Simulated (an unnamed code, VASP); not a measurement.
# C (Diamond): VASP beside the unnamed code

Wanted: the spread between two codes on one cell, functional and k mesh. Of the first pair: The structure shown is the end of the unnamed-code relaxation below.

Main program and level: unnamed code; plane waves, with VASP 6.6.1 beside it; PBE.

## Step 1: Starting point

Symmetry: I4_1/amd, No. 141, tetragonal system. The conventional cell has a = 2.627 Å, b = 2.627 Å, c = 3.539 Å, α = 90.00°, β = 90.00°, γ = 90.00°. Nearest to C lie 4 C at 1.58 Å.

## Step 2: unnamed code: relaxation, PBE

The unnamed code runs on its PAW soft_1 files.

This run makes the geometry at which the two programs are then compared.

input.yaml reads:

```yaml
crystal:
  lattice:
    - [0.0, 1.8572471523, 1.7735349291]
    - [1.8572471523, 0.0, 1.7735349291]
    - [1.8572471523, 1.8572471523, 0.0]
  atoms:
    - { symbol: C, position: [0.5, 0.5, 0.5] }
    - { symbol: C, position: [0.75, 0.75, 0.75] }
  conventional_axes: [[-1, 1, 1], [1, -1, 1], [1, 1, -1]]
kpoints:
  mp_grid: { grid: [12, 12, 12] }
hamiltonian:
  xc: pbe
  pseudopotentials: { kind: paw, paw: { folder: soft_1 } }
scf:
  occupations: { method: fixed }
output:
  forces: true
  stress: true
  eigenvalues: true
relax:
  adjacent_minimum: "off"
  f_tol: 0.001
  max_steps: 60
  cell: { stress_tol: 0.01, fix: [a, b, gamma] }
```

The run is started by

```bash
dft run input.yaml --threads 4 --pin off --max-ram 10240MiB --backend cpu --events-out ev --progress --plain --runs-dir out
```

Numbers of over 12 decimals in the logs are rounded to 6 here.

What it wrote:

```text
Engine: dft, aarch64-unknown-linux-gnu
Pseudopotentials: kind: paw
Pseudopotential: C, paw, valence charge 4, recommended cutoff 420 eV (normal), soft_1/C.paw
Functional definition: PBE
  parameter kappa = 0.804
  parameter beta = 0.066725
  exchange = pbe_x(kappa = kappa, mu = beta*pi^2/3)
  correlation = pbe_c(beta = beta)
Crystal: 2 atoms, lattice volume = 12.235 Å³
Basis set: ecut = 420 eV, 257 PW (Γ), exchange–correlation on 36×36×36 points (8 copies of the dense FFT grid, shifted against one another)
Bands: 8, of which v1, the nominal top of the filled ones, is band 4 counted from 1 (3 counted from 0)
Symmetry: 16 space group operations
Space group: I41/amd (ITA 141), of the structure as read, at distance tolerance 2.3e-5 Å
k-points: 163 of 1728
Non-local potential: C, projectors of the file, l = 0: 2, l = 1: 2, l = 2: 1
PAW form: soft (Blöchl's): semilocal exchange-correlation on the pseudo side does not see the compensation charge
PAW one-centre angular grid: C, 110 points (default); XC on 64 Gauss nodes
Initial density: superposition of atomic densities (chi_scale 0.1, normalization cell)
Initial wavefunctions: pseudopotential atomic-orbital guess
Functional: x = pbe(κ = 0.804, μ = 0.219515), c = pbe(β = 0.066725)
SCF iter   1: F=—  HF=-501.927788 eV  |F-HF|=—  |Δ(HF+E_count)|=         —  Δρ=1.22e-1  dr2=1.29e0  ethr=3.10e-3  ⟨swp⟩=3.8  Hψ=7435  notcnv=0  defer=293
preconditioner: auto → none  [insulator: Δε(μ)=3.437 eV  Ē_g=18.484 eV  n_scr=0 (ndim 8)  ℏωp=30.0 eV  f_vac=0.000  ε∞_Penn≈3.6]
SCF iter   2: F=—  HF=-501.533661 eV  |F-HF|=—  |Δ(HF+E_count)|=   3.94e-1  Δρ=5.00e-2  dr2=1.87e-1  ethr=3.10e-3  ⟨swp⟩=2.9  Hψ=3535  notcnv=0  defer=279
SCF iter   3: F=—  HF=-501.493956 eV  |F-HF|=—  |Δ(HF+E_count)|=   3.97e-2  Δρ=5.49e-3  dr2=1.23e-3  ethr=2.34e-3  ⟨swp⟩=3.0  Hψ=2298  notcnv=0  defer=310
SCF iter   4: F=—  HF=-501.494390 eV  |F-HF|=—  |Δ(HF+E_count)|=   4.33e-4  Δρ=2.32e-4  dr2=2.58e-6  ethr=1.54e-5  ⟨swp⟩=2.9  Hψ=1983  notcnv=0  defer=323
SCF iter   5: F=—  HF=-501.494392 eV  |F-HF|=—  |Δ(HF+E_count)|=   2.16e-6  Δρ=3.56e-5  dr2=3.82e-8  ethr=1.25e-9  ⟨swp⟩=6.9  Hψ=7153  notcnv=0
SCF iter   6: F=-501.494392 eV  HF=-501.494392 eV  |F-HF|=1.47e-10  |Δ(HF+E_count)|=   8.60e-8  Δρ=3.90e-6  dr2=6.92e-10  ethr=4.78e-10  ⟨swp⟩=2.5  Hψ=5254  notcnv=0
SCF 1 converged in 6 iterations: F = -501.494392 eV  dr2 = 6.92e-10
  greatest PAW one-centre occupation: 0.635 electrons in one spin orbital (limit 2), on the C atom at site 1 (counted from 0), in its partial waves of l = 0
relax step   1: F+E_penalty+E_count = -501.49439191 eV  Δ(F+E_penalty+E_count) = +0.000e0 eV  max|allowed force component| = 0.000e0 eV/Å  Δτ_max = 0.0000 Å  P = -26.997 GPa  Ω = 12.235 Å³  fix = [a, b, gamma]  reactions: a -39.524, b -39.524 GPa  (6 SCF iters, dr2 threshold 1.00e-7 eV, accepted)
[...]
relax step   2: F+E_penalty+E_count = -501.49465401 eV  Δ(F+E_penalty+E_count) = -2.621e-4 eV  max|allowed force component| = 0.000e0 eV/Å  Δτ_max = 0.0000 Å  P = -26.237 GPa  Ω = 12.208 Å³  energy of the carried Pulay correction = +9.969e-5 eV  fix = [a, b, gamma]  reactions: a -39.380, b -39.380 GPa  (3 SCF iters, dr2 threshold 2.00e-7 eV, accepted)
[...]
relax step   3: F+E_penalty+E_count = -501.49465171 eV  Δ(F+E_penalty+E_count) = +2.305e-6 eV  max|allowed force component| = 2.776e-17 eV/Å  Δτ_max = 0.0000 Å  P = -26.256 GPa  Ω = 12.208 Å³  energy of the carried Pulay correction = +9.730e-5 eV  fix = [a, b, gamma]  reactions: a -39.383, b -39.383 GPa  (2 SCF iters, dr2 threshold 5.70e-9 eV, accepted)
[...]
relax step   4: F+E_penalty+E_count = -501.49455481 eV  Δ(F+E_penalty+E_count) = +9.690e-5 eV  max|allowed force component| = 0.000e0 eV/Å  Δτ_max = 0.0000 Å  P = -26.272 GPa  Ω = 12.208 Å³  fix = [a, b, gamma]  reactions: a -39.393, b -39.393 GPa  stress off target by 2.94e-2 GPa on what of the cell is left free  SCF on the basis re-selected at this cell (its energy is not comparable with the rows above)  (4 SCF iters)
[...]
relax step   5: F+E_penalty+E_count = -501.49455629 eV  Δ(F+E_penalty+E_count) = -1.476e-6 eV  max|allowed force component| = 2.776e-17 eV/Å  Δτ_max = 0.0000 Å  P = -26.261 GPa  Ω = 12.208 Å³  energy of the carried Pulay correction = +1.438e-6 eV  fix = [a, b, gamma]  reactions: a -39.392, b -39.392 GPa  (2 SCF iters, dr2 threshold 2.17e-9 eV, accepted)
[...]
relax step   6: F+E_penalty+E_count = -501.49454330 eV  Δ(F+E_penalty+E_count) = +1.299e-5 eV  max|allowed force component| = 0.000e0 eV/Å  Δτ_max = 0.0000 Å  P = -26.262 GPa  Ω = 12.208 Å³  fix = [a, b, gamma]  reactions: a -39.392, b -39.392 GPa  stress off target by 1.78e-3 GPa on what of the cell is left free  SCF on the basis re-selected at this cell (its energy is not comparable with the rows above)  (4 SCF iters)
basis re-selected at this cell: Δ(F+E_penalty+E_count) = +1.299e-5 eV, ΔP = -0.001 GPa vs the last step (what re-selecting the basis moved, of the pressure what is left beyond the Pulay correction that the steps carried, after the strain that the cell walked since its last selection, with what the two solves' SCF thresholds leave and, on support functions, any second-order correction that the steps lacked; it is no measure of the basis error at this ecutwfc). This SCF's stress stands 1.78e-3 GPa from its target on what of the cell is left free (relax.cell.stress_tol is 1.00e-2 GPa) and its largest allowed force component is 0.00e0 eV/Å (relax.f_tol is 1.00e-3 eV/Å): [rest of the remark cut]
SCF converged after 4 iterations
Free energy (F): -501.494543 eV
Harris-Foulkes:  -501.494543 eV  (|F-HF|=1.71e-13)
Internal energy: -501.494543 eV  (E = F + TS)
E sigma→0 (E₀):  -501.494543 eV
Fermi energy:    12.495710 eV
--- Per-component energies (eV) ---
  E_band       = 28.202688
  E_kinetic    = 174.868902
  E_local      = -115.829384  (includes V_loc(G=0)·N_el)
  E_nonlocal   = 45.340658
  E_hartree    = 27.433764
  E_xc         = -94.155094
  E_vxc        = -116.184725  (∫ρ·V_xc dr)
  E_paw        = -199.484536  (= ΣΔE_a)
  E_vpaw       = -14.860326  (= ΣTr[D̂ρ^β])
  E_aug_tail   = 0.000037  (compensation charges beyond the density's cutoff)
  E_ewald      = -339.668888
  E_smearing   = -0.000000  (= −TS)
  E_closure    = 0.000000  (closes the sum)
  Σ components = -501.494543   (vs F -501.494543, Δ=0.00e0)
--- Forces (eV/Å), atoms counted from 1 ---
  atom   1  C     -0.00000000    -0.00000000     0.00000000
  atom   2  C     -0.00000000    -0.00000000     0.00000000
  max |Σ_I F_I| component: 2.22e-16 eV/Å
--- Stress (GPa, compression-positive) ---
      -39.392274       0.000000       0.000000
        0.000000     -39.392274       0.000000
        0.000000       0.000000      -0.001780
  P = ⅓ Tr σ = -26.2621 GPa (-262.621 kbar)
--- Band table (eV; the first three rows and the last of 163) ---
  k-point 0: bands = ["-8.4644", "11.8389", "11.8389", "12.4957", "17.0859", "17.6633", "17.6633", "23.6448"]
  k-point 1: bands = ["-8.2813", "10.8438", "11.5322", "12.0532", "17.4917", "18.0364", "18.2726", "23.8652"]
  k-point 2: bands = ["-7.7348", "8.4945", "10.8497", "11.3878", "18.2757", "18.8379", "19.2536", "24.5166"]
  k-point 162: bands = ["0.2622", "0.2622", "5.7533", "5.7533", "15.9722", "15.9722", "27.8989", "27.8989"]
--- Relaxed structure (4 steps of the walk, 4 accepted, 2 SCFs on fresh bases) ---
  F+E_penalty+E_count = -501.49454330 eV   max|allowed force component| = 0.000e0 eV/Å   (the final SCF, on the basis selected at the relaxed cell)
  cell:  # Å, volume = 12.2080 Å³
    - [0.0, 1.8572471523, 1.769602]
    - [1.8572471523, 0.0, 1.769602]
    - [1.8572471523, 1.8572471523, 0.0]
  atoms:
    - { symbol: C, position: [0.500000, 0.500000, 0.5] }
    - { symbol: C, position: [0.750000, 0.750000, 0.750000] }
```

Elapsed: 1.9 s, on 4 threads of Arm Neoverse V2, shared host; peak memory 0.27 GiB.

## Step 3: VASP: single point, PBE, cell relaxed in part, pair 1

The same cell, functional and mesh now go to VASP, with its own data sets.

Lines of VASP's logs that name or quote its potential files are left out.

INCAR reads:

```
SYSTEM = C
PREC = Accurate
ENCUT = 600
EDIFF = 1E-06
NELM = 120
ISMEAR = 0
SIGMA = 0.01
LREAL = .FALSE.
ALGO = Normal
GGA = PE
NBANDS = 10
LORBIT = 11
LWAVE = .FALSE.
LCHARG = .FALSE.
ISIF = 2
LASPH = .TRUE.
GGA_COMPAT = .FALSE.
EFERMI = MIDGAP
```

POSCAR reads:

```
C
1.0
    0.0000000000      1.8572471523      1.7696016024
    1.8572471523      0.0000000000      1.7696016024
    1.8572471523      1.8572471523      0.0000000000
C
2
Direct
    0.5000000000      0.5000000000      0.5000000000
    0.7500000000      0.7500000000      0.7500000000
```

KPOINTS reads:

```
Automatic mesh
0
Gamma
12 12 12
0 0 0
```

PAW data sets: C (PBE family, release 64).

The run is started by

```bash
mpirun -np 1 vasp_std
```

What it wrote:

```text
[banner, memory and clock lines left out]
running    1 mpi-ranks, on    1 nodes
 distrk:  each k-point on    1 cores,    1 groups
 distr:  one band on    1 cores,    1 groups

 POSCAR found type information on POSCAR C
 POSCAR found :  1 types and       2 ions
 LDA part: xc-table for (Slater+PW92), standard interpolation
 POSCAR, INCAR and KPOINTS ok, starting setup
 FFT: planning ... GRIDC
 FFT: planning ... GRID_SOFT
 FFT: planning ... GRID
 WAVECAR not read
 entering main loop
       N       E                     dE             d eps       ncg     rms          rms(c)
DAV:   1     0.345394737237E+01    0.34539E+01   -0.52428E+03  3324   0.858E+02
DAV:   2    -0.181762869706E+02   -0.21630E+02   -0.21033E+02  4588   0.135E+02
DAV:   3    -0.185735257759E+02   -0.39724E+00   -0.39633E+00  3872   0.154E+01
DAV:   4    -0.185743708141E+02   -0.84504E-03   -0.84497E-03  3544   0.841E-01
DAV:   5    -0.185743720025E+02   -0.11885E-05   -0.11884E-05  3686   0.304E-02    0.501E+00
DAV:   6    -0.181980236928E+02    0.37635E+00   -0.21035E-01  3384   0.338E+00    0.298E+00
DAV:   7    -0.180711586387E+02    0.12687E+00   -0.26081E-01  3586   0.382E+00    0.637E-01
DAV:   8    -0.180727012633E+02   -0.15426E-02   -0.66426E-03  3418   0.648E-01    0.408E-02
DAV:   9    -0.180727421089E+02   -0.40846E-04   -0.63401E-05  3974   0.680E-02    0.222E-02
DAV:  10    -0.180727619883E+02   -0.19879E-04   -0.16792E-05  3448   0.384E-02    0.455E-03
DAV:  11    -0.180727619759E+02    0.12406E-07   -0.19043E-07  2752   0.426E-03
   1 F= -.18072762E+02 E0= -.18072762E+02  d E =0.000000E+00
```

Hardware: 1 MPI rank of AMD EPYC 9R45 (Zen 5), shared host.

Parts of OUTCAR (step 3):

```text
ion  position               nearest neighbor table
   1  0.500  0.500  0.500-   2 1.58   2 1.58   2 1.58   2 1.58
   2  0.750  0.750  0.750-   1 1.58   1 1.58   1 1.58   1 1.58

  LATTYP: Found a body centered tetragonal cell.
 ALAT       =     2.6265441115
 C/A-ratio  =     1.3474752582

 Subroutine GETGRP returns: Found 16 space group operations
 (whereof  8 operations were pure point group operations)

The static configuration has the point symmetry D_2d.
 The point group associated with its full space group is D_4h.

 Found    163 irreducible k-points:

   k-points           NKPTS =    163   k-points in BZ     NKDIM =    163   number of bands    NBANDS=     10

   dimension x,y,z NGX =    20 NGY =   20 NGZ =   24
   dimension x,y,z NGXF=    40 NGYF=   40 NGZF=   48

   ENCUT  =  600.0 eV  44.10 Ry    6.64 a.u.   5.12  5.12  5.25*2*pi/ulx,y,z

   NELECT =       8.0000    total number of electrons

 k-points in reciprocal lattice and weights: Automatic mesh
   0.00000000  0.00000000  0.00000000       0.001
   0.08333333  0.00000000  0.00000000       0.005
   0.16666667  0.00000000  0.00000000       0.005
   0.25000000  0.00000000  0.00000000       0.005
   0.33333333 -0.00000000  0.00000000       0.005
   0.41666667  0.00000000  0.00000000       0.005
   0.50000000  0.00000000  0.00000000       0.002
   0.08333333  0.08333333  0.00000000       0.001
   0.16666667  0.08333333  0.00000000       0.005
[...]
-0.33333333  0.16666667  0.50000000       0.002
  -0.25000000  0.25000000  0.50000000       0.001

 average (electrostatic) potential at core
       1 -46.4372       2 -46.4372

 E-fermi :  10.5595

 k-point     1 :       0.0000    0.0000    0.0000
  band No.  band energies     occupation
      1     -11.8163      2.00000
      2       8.4796      2.00000
      3       8.4796      2.00000
      4       9.1351      2.00000
      5      13.7224      0.00000
      6      14.3000      0.00000
      7      14.3000      0.00000
      8      20.3507      0.00000
      9      27.1049      0.00000
    ...

 k-point     2 :       0.0833    0.0000    0.0000
  band No.  band energies     occupation
      1     -11.6334      2.00000
      2       7.4836      2.00000
      3       8.1727      2.00000
      4       8.6926      2.00000
      5      14.1290      0.00000
      6      14.6736      0.00000
      7      14.9109      0.00000
      8      20.5688      0.00000
      9      27.4164      0.00000
    ...

 k-point     3 :       0.1667    0.0000    0.0000
  band No.  band energies     occupation
      1     -11.0872      2.00000
      2       5.1344      2.00000
      3       7.4908      2.00000
      4       8.0286      2.00000
      5      14.9152      0.00000
      6      15.4762      0.00000
      7      15.8974      0.00000
      8      21.2125      0.00000
      9      28.0587      0.00000
    ...

  Total       -3.0158674     -3.0158674     -0.0114730      0.0000000     -0.0000000     -0.0000000
  in kB     -395.8019488   -395.8019488     -1.5057096      0.0000000     -0.0000000     -0.0000000
  external PRESSURE =    -264.3698691 kB  Pullay stress =       0.0000000 kB

  energy-cutoff  :      600.00
  volume of cell :       12.21
      direct lattice vectors                 reciprocal lattice vectors
     0.000000000  1.857247152  1.769601602    -0.269215650  0.269215650  0.282549473
     1.857247152  0.000000000  1.769601602     0.269215650 -0.269215650  0.282549473
     1.857247152  1.857247152  0.000000000     0.269215650  0.269215650 -0.282549473

 POSITION                                       TOTAL-FORCE (eV/Angst)
 -----------------------------------------------------------------------------------
      1.85725      1.85725      1.76960         0.000000      0.000000      0.000000
      2.78587      2.78587      2.65440        -0.000000     -0.000000     -0.000000
 -----------------------------------------------------------------------------------
    total drift:                                0.000000     -0.000000      0.000000

  FREE ENERGIE OF THE ION-ELECTRON SYSTEM (eV)
  ---------------------------------------------------
  free  energy   TOTEN  =       -18.0727619759 eV

  energy  without entropy=      -18.0727619759  energy(sigma->0) =      -18.07276198

 total charge
# of ion       s       p       d       tot
------------------------------------------
    1        0.817   1.672   0.000   2.489
    2        0.817   1.672   0.000   2.489
--------------------------------------------------
tot          1.633   3.345   0.000   4.978

[... 3 further parts left out ...]
```

The run ends at a pressure of -26.44 GPa.

## Step 4: Side by side

Known differences besides the potentials themselves: fixed occupations in the unnamed code, narrow Gaussian smearing in VASP; the cutoff is 420 eV in the unnamed code and 600 eV in VASP; the unnamed code's pressure holds a Pulay correction, VASP's none. Total energies have different zeros and are not compared.

The two programs side by side:

```
              quantity  unnamed   VASP  difference
        pressure (GPa)  -26.26  -26.44       +0.17
gap on the k mesh (eV)   2.856   2.849      +0.007
```

A gap on the mesh is an upper bound, since the band edges may lie between its points.

## Step 5: unnamed code: relaxation, PBE

This run makes the geometry at which the two programs are then compared. The cell compared in this pair holds 11.18 Å³, against 12.21 Å³ for the pair before.

The structure compared here is the end of the unnamed-code relaxation.

input.yaml, the sections that differ from step 2:

```yaml
crystal:
  lattice:
    - [0.0119054305, 1.7798618542, 1.7798618542]
    - [1.7798618542, 0.0119054305, 1.7798618542]
    - [1.7798618542, 1.7798618542, 0.0119054305]
  atoms:
    - { symbol: C, position: [0.5, 0.5, 0.5] }
    - { symbol: C, position: [0.75, 0.75, 0.75] }
  conventional_axes: [[-1, 1, 0], [0, -1, 1], [1, 1, 1]]
# kpoints, hamiltonian, scf, output, relax: as in step 2
```

The run is started by

```bash
dft run input.yaml --threads 4 --pin off --max-ram 10240MiB --backend cpu --events-out ev --progress --plain --runs-dir out
```

What it wrote:

```text
[...]
Crystal: 2 atoms, lattice volume = 11.164 Å³
Basis set: ecut = 420 eV, 205 PW (Γ), exchange–correlation on 36×36×36 points (8 copies of the dense FFT grid, shifted against one another)
Bands: 8, of which v1, the nominal top of the filled ones, is band 4 counted from 1 (3 counted from 0)
Symmetry: 12 space group operations
[...]
k-points: 189 of 1728
[...]
--- Band table (eV; the first three rows and the last of 189) ---
[...]
--- Relaxed structure (4 steps of the walk, 4 accepted, 2 SCFs on fresh bases) ---
[...]
cell:  # Å, volume = 11.1756 Å³
    - [0.013169, 1.781126, 1.781126]
    - [1.781126, 0.013169, 1.781126]
    - [1.781126, 1.781126, 0.013169]
  atoms:
    - { symbol: C, position: [0.500088, 0.500088, 0.500088] }
    - { symbol: C, position: [0.749912, 0.749912, 0.749912] }
[key lines of the parts left out:]
SCF converged after 3 iterations
Free energy (F): -501.605783 eV
Fermi energy:    13.632279 eV
P = ⅓ Tr σ = 8.5910 GPa (85.910 kbar)
```

The job ended after 2.1 s (4 threads of Arm Neoverse V2, shared host; peak memory 0.27 GiB).

## Step 6: VASP: single point, PBE, cell relaxed in part, pair 2

The same cell, functional and mesh now go to VASP, with its own data sets.

INCAR is that of step 3.

POSCAR reads:

```
C
1.0
    0.0131693956      1.7811258193      1.7811258193
    1.7811258193      0.0131693956      1.7811258193
    1.7811258193      1.7811258193      0.0131693956
C
2
Direct
    0.5000882685      0.5000882685      0.5000882685
    0.7499117315      0.7499117315      0.7499117315
```

KPOINTS is that of step 3.

The run is started by

```bash
mpirun -np 1 vasp_std
```

What it wrote:

```text
[... set-up lines as in an earlier step ...]
 entering main loop
       N       E                     dE             d eps       ncg     rms          rms(c)
DAV:   1     0.250384643944E+01    0.25038E+01   -0.52472E+03  3932   0.860E+02
DAV:   2    -0.184411901973E+02   -0.20945E+02   -0.20354E+02  5102   0.139E+02
DAV:   3    -0.188470898160E+02   -0.40590E+00   -0.40473E+00  4458   0.152E+01
DAV:   4    -0.188479203011E+02   -0.83049E-03   -0.83044E-03  4222   0.798E-01
[...]
DAV:   9    -0.181805291574E+02   -0.32797E-04   -0.65314E-05  4684   0.693E-02    0.238E-02
DAV:  10    -0.181805495190E+02   -0.20362E-04   -0.15536E-05  3982   0.382E-02    0.501E-03
DAV:  11    -0.181805495560E+02   -0.36934E-07   -0.23742E-07  3490   0.492E-03
   1 F= -.18180550E+02 E0= -.18180550E+02  d E =0.000000E+00
```

OUTCAR, selected parts (step 6):

```text
  Total        0.6014605      0.6014605      0.6014605     -0.3014853     -0.3014853     -0.3014853
  in kB       86.2278221     86.2278221     86.2278221    -43.2221564    -43.2221564    -43.2221564
  external PRESSURE =      86.2278221 kB  Pullay stress =       0.0000000 kB

 POSITION                                       TOTAL-FORCE (eV/Angst)
 -----------------------------------------------------------------------------------
      1.78803      1.78803      1.78803         0.002123      0.002123      0.002123
      2.68125      2.68125      2.68125        -0.002123     -0.002123     -0.002123
 -----------------------------------------------------------------------------------
    total drift:                                0.000000      0.000000      0.000000

  FREE ENERGIE OF THE ION-ELECTRON SYSTEM (eV)
  ---------------------------------------------------
  free  energy   TOTEN  =       -18.1805495560 eV

  energy  without entropy=      -18.1805495560  energy(sigma->0) =      -18.18054956

[... 3 further parts left out ...]
[key lines of the parts left out:]
E-fermi :  12.0439
```

The run ends at a pressure of 8.62 GPa, with forces up to 0.0037 eV/Å.

(Continued in part 2 of 2.)

[Lines on the potential files, build, host, timing and source positions are cut from VASP's logs without a mark.]

[Logs are printed without paths, hosts, clocks, repeated set-up lines and the standing remarks that a program may print on its own settings, such as how far it seeks lower states.]

[Hosts, paths, dates, database ids (printed as entryN), source tags and the programs' standing remarks are cut or masked in the printed files.]

[VASP runs that did not converge can be left out without a line of their own.]
